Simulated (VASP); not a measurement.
# YB4 (P4/mbm) in VASP: single point with PBE

Aim: the single point of YB4 with PBE.

Everything below comes from runs of VASP 6.6.1. Logs are shortened: lines on timing, memory, paths and dates and some standing lists are left out, and cuts for length are marked.

### 1 The cell of the first run

The structure is tetragonal, space group P4/mbm (No. 127). Conventional cell: a = 7.103 Å, b = 7.103 Å, c = 4.021 Å, α = 90.00°, β = 90.00°, γ = 90.00°. Y (site symmetry m2m) has 18 B at 2.73 to 3.07 Å and 5 Y at 3.66 to 3.68 Å within 3.7 Å. Within 2.3 Å of B (site symmetry m) lie 5 B at 1.72 to 1.81 Å. Within 2.2 Å of B (site symmetry 4) lie 5 B at 1.63 to 1.75 Å. Within 2.3 Å of B (site symmetry m2m) lie 3 B at 1.72 to 1.75 Å.

### 2 Single point, PBE

Input file INCAR:

```
ALGO = Fast ; EDIFF = 1E-6
ENCUT = 520 ; GGA = PE
ISIF = 2 ; ISMEAR = 0
LASPH = T ; LCHARG = F
LREAL = Auto ; LWAVE = F
NBANDS = 62 ; NELM = 100
PREC = Accurate ; SIGMA = 0.1
```

Input file KPOINTS:

```
k-points
0
Gamma
  6 6 8
```

Input file POSCAR:

```
YB4
1.0
    7.1031305366      0.0000000000      0.0000000000
    0.0000000000      7.1031305366      0.0000000000
    0.0000000000      0.0000000000      4.0214188365
Y B
4 16
Direct
    0.6822038114      0.1822038114      0.0000000000
    0.8177961886      0.6822038114      0.0000000000
    0.1822038114      0.3177961886      0.0000000000
    0.3177961886      0.8177961886      0.0000000000
    0.4615174646      0.3238521325      0.5000000000
    0.5384825354      0.6761478675      0.5000000000
    0.3238521325      0.5384825354      0.5000000000
    0.6761478675      0.4615174646      0.5000000000
    0.0000000000      0.0000000000      0.2030208742
    0.5000000000      0.5000000000      0.7969791258
    0.0000000000      0.0000000000      0.7969791258
    0.5000000000      0.5000000000      0.2030208742
    0.0869224172      0.5869224172      0.5000000000
    0.4130775828      0.0869224172      0.5000000000
    0.5869224172      0.9130775828      0.5000000000
    0.9130775828      0.4130775828      0.5000000000
    0.1761478675      0.0384825354      0.5000000000
    0.9615174646      0.1761478675      0.5000000000
    0.0384825354      0.8238521325      0.5000000000
    0.8238521325      0.9615174646      0.5000000000
```

Potentials or basis: VASP PAW PBE potentials, release 64 (Y_sv, B).

Launch:

```sh
$ cat potpaw_PBE.64/Y_sv/POTCAR potpaw_PBE.64/B/POTCAR > POTCAR
$ mpirun -np 1 vasp_std > vasp.out
```

OUTCAR:

```text
EDIFF = 1E-6
   ENCUT = 520
   GGA = PE
   ISIF = 2
   ISMEAR = 0
   LASPH = T
   LREAL = Auto
   NELM = 100
   PREC = Accurate

 ion  position               nearest neighbor table
   1  0.682  0.182  0.000-   9 2.73  10 2.73  11 2.73  12 2.73   5 2.74  20 2.74   5 2.74  20 2.74
                            18 2.83   8 2.83  18 2.83   8 2.83  14 2.86  15 2.86  14 2.86  15 2.86
   2  0.818  0.682  0.000-   9 2.73  10 2.73  11 2.73  12 2.73   8 2.74  19 2.74   8 2.74  19 2.74
                             6 2.83   6 2.83  20 2.83  20 2.83  13 2.86  16 2.86  13 2.86  16 2.86
   3  0.182  0.318  0.000-   9 2.73  10 2.73  11 2.73  12 2.73   7 2.74  18 2.74   7 2.74  18 2.74
                             5 2.83  17 2.83  17 2.83   5 2.83  13 2.86  16 2.86  13 2.86  16 2.86
   4  0.318  0.818  0.000-   9 2.73  10 2.73  11 2.73  12 2.73   6 2.74  17 2.74   6 2.74  17 2.74
                             7 2.83   7 2.83  19 2.83  19 2.83  14 2.86  15 2.86  14 2.86  15 2.86
   5  0.462  0.324  0.500-  14 1.72  12 1.75  10 1.75   8 1.81   7 1.81   1 2.74   1 2.74   3 2.83
                             3 2.83
   6  0.538  0.676  0.500-  15 1.72  12 1.75  10 1.75   8 1.81   7 1.81   4 2.74   4 2.74   2 2.83
                             2 2.83
   7  0.324  0.538  0.500-  13 1.72  12 1.75  10 1.75   6 1.81   5 1.81   3 2.74   3 2.74   4 2.83
                             4 2.83
   8  0.676  0.462  0.500-  16 1.72  12 1.75  10 1.75   6 1.81   5 1.81   2 2.74   2 2.74   1 2.83
                             1 2.83
   9  0.000  0.000  0.203-  11 1.63  17 1.75  18 1.75  19 1.75  20 1.75   2 2.73   3 2.73   4 2.73
                             1 2.73
  10  0.500  0.500  0.797-  12 1.63   6 1.75   7 1.75   8 1.75   5 1.75   2 2.73   3 2.73   4 2.73
                             1 2.73
  11  0.000  0.000  0.797-   9 1.63  17 1.75  18 1.75  19 1.75  20 1.75   2 2.73   3 2.73   4 2.73
                             1 2.73
  12  0.500  0.500  0.203-  10 1.63   6 1.75   7 1.75   8 1.75   5 1.75   2 2.73   3 2.73   4 2.73
                             1 2.73
  13  0.087  0.587  0.500-   7 1.72  19 1.72  16 1.75   3 2.86   2 2.86   2 2.86   3 2.86   4 3.07
                             4 3.07
  14  0.413  0.087  0.500-   5 1.72  17 1.72  15 1.75   4 2.86   1 2.86   1 2.86   4 2.86   3 3.07
                             3 3.07
  15  0.587  0.913  0.500-   6 1.72  20 1.72  14 1.75   4 2.86   1 2.86   1 2.86   4 2.86   2 3.07
                             2 3.07
  16  0.913  0.413  0.500-   8 1.72  18 1.72  13 1.75   3 2.86   2 2.86   2 2.86   3 2.86   1 3.07
                             1 3.07
  17  0.176  0.038  0.500-  14 1.72  11 1.75   9 1.75  18 1.81  19 1.81   4 2.74   4 2.74   3 2.83
                             3 2.83
  18  0.962  0.176  0.500-  16 1.72  11 1.75   9 1.75  17 1.81  20 1.81   3 2.74   3 2.74   1 2.83
                             1 2.83
  19  0.038  0.824  0.500-  13 1.72  11 1.75   9 1.75  17 1.81  20 1.81   2 2.74   2 2.74   4 2.83
                             4 2.83
  20  0.824  0.962  0.500-  15 1.72  11 1.75   9 1.75  18 1.81  19 1.81   1 2.74   1 2.74   2 2.83
                             2 2.83

  LATTYP: Found a simple tetragonal cell.
 ALAT       =     7.1031305366
 C/A-ratio  =     0.5661473931

  Lattice vectors:

 A1 = (   7.1031305366,   0.0000000000,   0.0000000000)
 A2 = (   0.0000000000,   7.1031305366,   0.0000000000)
 A3 = (   0.0000000000,   0.0000000000,   4.0214188365)

Analysis of symmetry for initial positions (statically):
=====================================================================
 Subroutine PRICEL returns:
 Original cell was already a primitive cell.

 Routine SETGRP: Setting up the symmetry group for a
 simple tetragonal supercell.

 Subroutine GETGRP returns: Found 16 space group operations
 (whereof  8 operations were pure point group operations)
 out of a pool of 16 trial point group operations.

The static configuration has the point symmetry C_4h.
 The point group associated with its full space group is D_4h.

Analysis of symmetry for dynamics (positions and initial velocities):
=====================================================================
 Subroutine PRICEL returns:
 Original cell was already a primitive cell.

 Routine SETGRP: Setting up the symmetry group for a
 simple tetragonal supercell.

 Subroutine GETGRP returns: Found 16 space group operations
 (whereof  8 operations were pure point group operations)
 out of a pool of 16 trial point group operations.

The dynamic configuration has the point symmetry C_4h.
 The point group associated with its full space group is D_4h.

 Subroutine INISYM returns: Found 16 space group operations
 (whereof  8 operations are pure point group operations),
 and found     1 'primitive' translations

----------------------------------------------------------------------------------------

                                     Primitive cell

  volume of cell :     202.8985

  direct lattice vectors                    reciprocal lattice vectors
     7.103130537  0.000000000  0.000000000     0.140782996  0.000000000  0.000000000
     0.000000000  7.103130537  0.000000000     0.000000000  0.140782996  0.000000000
     0.000000000  0.000000000  4.021418836     0.000000000  0.000000000  0.248668453

  length of vectors
     7.103130537  7.103130537  4.021418836     0.140782996  0.140782996  0.248668453

  position of ions in fractional coordinates (direct lattice)
     0.682203811  0.182203811  0.000000000
     0.817796189  0.682203811  0.000000000
     0.182203811  0.317796189  0.000000000
     0.317796189  0.817796189  0.000000000
     0.461517465  0.323852133  0.500000000
     0.538482535  0.676147867  0.500000000
[... 12 lines left out ...]
     0.038482535  0.823852133  0.500000000
     0.823852133  0.961517465  0.500000000

  ion indices of the primitive-cell ions
   primitive index   ion index
                 1           1
                 2           2
                 3           3
                 4           4
                 5           5
                 6           6
[... 12 lines left out ...]
                19          19
                20          20

----------------------------------------------------------------------------------------

 KPOINTS: k-points

Automatic generation of k-mesh.
 Grid dimensions read from file:
 generate k-points for:    6    6    8

 Generating k-lattice:

  Cartesian coordinates                     Fractional coordinates (reciprocal lattice)
     0.023463833  0.000000000  0.000000000     0.166666667  0.000000000  0.000000000
     0.000000000  0.023463833  0.000000000     0.000000000  0.166666667  0.000000000
     0.000000000  0.000000000  0.031083557     0.000000000  0.000000000  0.125000000

  Length of vectors
     0.023463833  0.023463833  0.031083557

  Shift w.r.t. Gamma in fractional coordinates (k-lattice)
     0.000000000  0.000000000  0.000000000

 Subroutine IBZKPT returns following result:
 ===========================================

 Found     50 irreducible k-points:

 Following reciprocal coordinates:
            Coordinates               Weight
  0.000000  0.000000  0.000000      1.000000
  0.166667  0.000000  0.000000      4.000000
  0.333333  0.000000  0.000000      4.000000
  0.500000  0.000000  0.000000      2.000000
  0.166667  0.166667  0.000000      4.000000
  0.333333  0.166667  0.000000      8.000000
[... 16 lines left out ...]
  0.333333  0.000000  0.250000      8.000000
  0.500000  0.000000  0.250000      4.000000
 [... further k-points ...]
   k-points           NKPTS =     50   k-points in BZ     NKDIM =     50   number of bands    NBANDS=     62
   number of dos      NEDOS =    301   number of ions     NIONS =     20
   total plane-waves  NPLWV =  87480
   dimension x,y,z NGX =    54 NGY =   54 NGZ =   30
   dimension x,y,z NGXF=   108 NGYF=  108 NGZF=   60
   ions per type =               4  16
   NGX,Y,Z   is equivalent  to a cutoff of  12.64, 12.64, 12.40 a.u.
   NGXF,Y,Z  is equivalent  to a cutoff of  25.28, 25.28, 24.80 a.u.
 SYSTEM =  unknown system
   PREC   = accura    normal or accurate (medium, high low for compatibility)
   ISTART =      0    job   : 0-new  1-cont  2-samecut
   ICHARG =      2    charge: 1-file 2-atom 10-const
   ISPIN  =      1    spin polarized calculation?
   LNONCOLLINEAR =      F non collinear calculations
   LSORBIT =      F    spin-orbit coupling
   LASPH  =      T    aspherical Exc in radial PAW
   ENCUT  =  520.0 eV  38.22 Ry    6.18 a.u.  13.21 13.21  7.48*2*pi/ulx,y,z
   NELM   =    100;   NELMIN=  2; NELMDL= -5     # of ELM steps
   EDIFF  = 0.1E-05   stopping-criterion for ELM
   LREAL  =      T    real-space projection
   EDIFFG = 0.1E-04   stopping-criterion for IOM
   NSW    =      0    number of steps for IOM
   IBRION =     -1    ionic relax: 0-MD 1-quasi-New 2-CG
   NFREE  =      0    steps in history (QN), initial steepest desc. (CG)
   ISIF   =      2    stress and relaxation
   ISYM   =      2    0-nonsym 1-usesym 2-fastsym
   POTIM  = 0.5000    time-step for ionic-motion
   TEBEG  =    0.0;   TEEND  =   0.0 temperature during run
   PSTRESS=    0.0 pullay stress
   NELECT =      92.0000    total number of electrons
   NUPDOWN=      -1.0000    fix difference up-down
   EMIN   =  10.00;   EMAX   =-10.00  energy-range for DOS
   EFERMI =   0.00;   METHOD = LEGACY
   ISMEAR =     0;   SIGMA  =   0.10  broadening in eV -4-tet -1-fermi 0-gaus
   EFERMI_NEDOS =   21; number of points for ismear=-14 and -15
   IALGO  =     68    algorithm
   IMIX   =      4    mixing-type and parameters
     AMIX     =   0.40;   BMIX     =  1.00
     AMIX_MAG =   1.60;   BMIX_MAG =  1.00
  volume/ion in A,a.u.               =      10.14        68.46
  Fermi-wavevector in a.u.,A,eV,Ry     =   1.257702  2.376712 21.521896  1.581815
  Thomas-Fermi vector in A             =   2.391348
   LORBIT       =      0    0 simple, 1 ext, 2 COOP (PROOUT), +10 PAW based schemes
   GGA     = PE    functional components
   LHFCALC =     F    Hartree Fock is set to
   AEXX    =    0.0000 exact exchange contribution
   IVDW    =     0    specifies the selected vdW correction
   LEPSILON=     F    determine dielectric tensor
   LRPA    =     F    only Hartree local field effects (RPA)
 non-spin polarized calculation
 RMM-DIIS sequential band-by-band and
 Gauss-broadening in eV      SIGMA  =   0.10
  energy-cutoff  :      520.00
  volume of cell :      202.90
 maximum number of plane-waves:      5506
 NGX is ok and might be reduce to    54
   NGX = 27   NGY = 27   NGZ = 15

 number of electron      92.0000000 magnetization

 Free energy of the ion-electron system (eV)
  ---------------------------------------------------
  ext. energy  EPLUGINS =         0.00000000
  ---------------------------------------------------
  free energy    TOTEN  =      -145.02703735 eV

  energy without entropy =     -145.01378982  energy(sigma->0) =     -145.02041358

 E-fermi :   6.0787     XC(G=0): -11.4602

 val. band max:        6.0688483437   @ k =   0.1667   0.0000   0.2500
 cond. band min:       6.0811578799   @ k =   0.1667   0.0000   0.0000
 fundamental gap:      0.0123095362
 Fermi energy:         6.0787399482

 k-point     1 :       0.0000    0.0000    0.0000
  band No.  band energies     occupation
      1     -36.3881      2.00000
      2     -36.3614      2.00000
      3     -36.3614      2.00000
      4     -36.3523      2.00000
      5     -16.7434      2.00000
      6     -16.6069      2.00000
[... 50 lines left out ...]
     57       9.6955      0.00000
     58      10.1372      0.00000

 k-point     2 :       0.1667    0.0000    0.0000
  band No.  band energies     occupation
      1     -36.3865      2.00000
      2     -36.3636      2.00000
      3     -36.3606      2.00000
      4     -36.3524      2.00000
      5     -16.7339      2.00000
      6     -16.6195      2.00000
[... 1337 lines left out ...]
      2     -36.3726      2.00000
      3     -36.3528      2.00000
      4     -36.3528      2.00000
      5     -16.6633      2.00000
      6     -16.6633      2.00000
[... 50 lines left out ...]
     57      10.0088      0.00000
     58      10.0089      0.00000

 [... further k-points ...]

 [bands above 58 left out]

------------------------ aborting loop because EDIFF is reached ----------------------------------------

  FORCE on cell =-STRESS in cart. coord.  units (eV):
  Direction    XX          YY          ZZ          XY          YZ          ZX
  --------------------------------------------------------------------------------------
  -------------------------------------------------------------------------------------
  Total       -0.0366706     -0.0366706      0.0078482      0.0000000      0.0000000      0.0000000
  in kB       -0.2895674     -0.2895674      0.0619730      0.0000000      0.0000000      0.0000000
  external PRESSURE =      -0.1723873 kB  Pullay stress =       0.0000000 kB

 VOLUME and BASIS-vectors are now :
 -----------------------------------------------------------------------------
  energy-cutoff  :      520.00
  volume of cell :      202.90
      direct lattice vectors                 reciprocal lattice vectors
     7.103130537  0.000000000  0.000000000     0.140782996  0.000000000  0.000000000
     0.000000000  7.103130537  0.000000000     0.000000000  0.140782996  0.000000000
     0.000000000  0.000000000  4.021418836     0.000000000  0.000000000  0.248668453

 POSITION                                       TOTAL-FORCE (eV/Angst)
 -----------------------------------------------------------------------------------
      4.84578      1.29422      0.00000         0.006455      0.006455      0.000000
      5.80891      4.84578      0.00000        -0.006455      0.006455     -0.000000
      1.29422      2.25735      0.00000         0.006455     -0.006455      0.000000
      2.25735      5.80891      0.00000        -0.006455     -0.006455     -0.000000
      3.27822      2.30036      2.01071         0.001314     -0.008729     -0.000000
      3.82491      4.80277      2.01071        -0.001314      0.008729      0.000000
[... 12 lines left out ...]
      0.27335      5.85193      2.01071        -0.001314     -0.008729      0.000000
      5.85193      6.82978      2.01071        -0.008729      0.001314     -0.000000
 -----------------------------------------------------------------------------------
    total drift:                                0.000000     -0.000000      0.000000

  FREE ENERGIE OF THE ION-ELECTRON SYSTEM (eV)
  ---------------------------------------------------
  free  energy   TOTEN  =      -145.0270373461 eV

  energy  without entropy=     -145.0137898154  energy(sigma->0) =     -145.02041358
```

Wall time 24 min (1 thread of Intel Xeon 6975P-C (Granite Rapids), shared host); peak memory 0.58 GiB.

What came out:

| Quantity | Value |
| --- | --- |
| Free energy | -145.0270 eV |
| Pressure | 0.0 GPa |
| Largest force | 0.015 eV/Å |
| Band gap on the k mesh | zero (bands 46 and 47 overlap by 0.78 eV) |

Forces on the atoms (eV/Å):
```
Y    0.006  0.006  0.000
Y   -0.006  0.006  0.000
Y    0.006 -0.006  0.000
Y   -0.006 -0.006  0.000
B    0.001 -0.009  0.000
B   -0.001  0.009  0.000
B   -0.009 -0.001  0.000
B    0.009  0.001  0.000
B    0.000  0.000 -0.015
B    0.000  0.000  0.015
B    0.000  0.000  0.015
B    0.000  0.000 -0.015
B    0.005  0.005  0.000
B   -0.005  0.005  0.000
B    0.005 -0.005  0.000
B   -0.005 -0.005  0.000
B    0.009 -0.001  0.000
B    0.001  0.009  0.000
B   -0.001 -0.009  0.000
B   -0.009  0.001  0.000
```
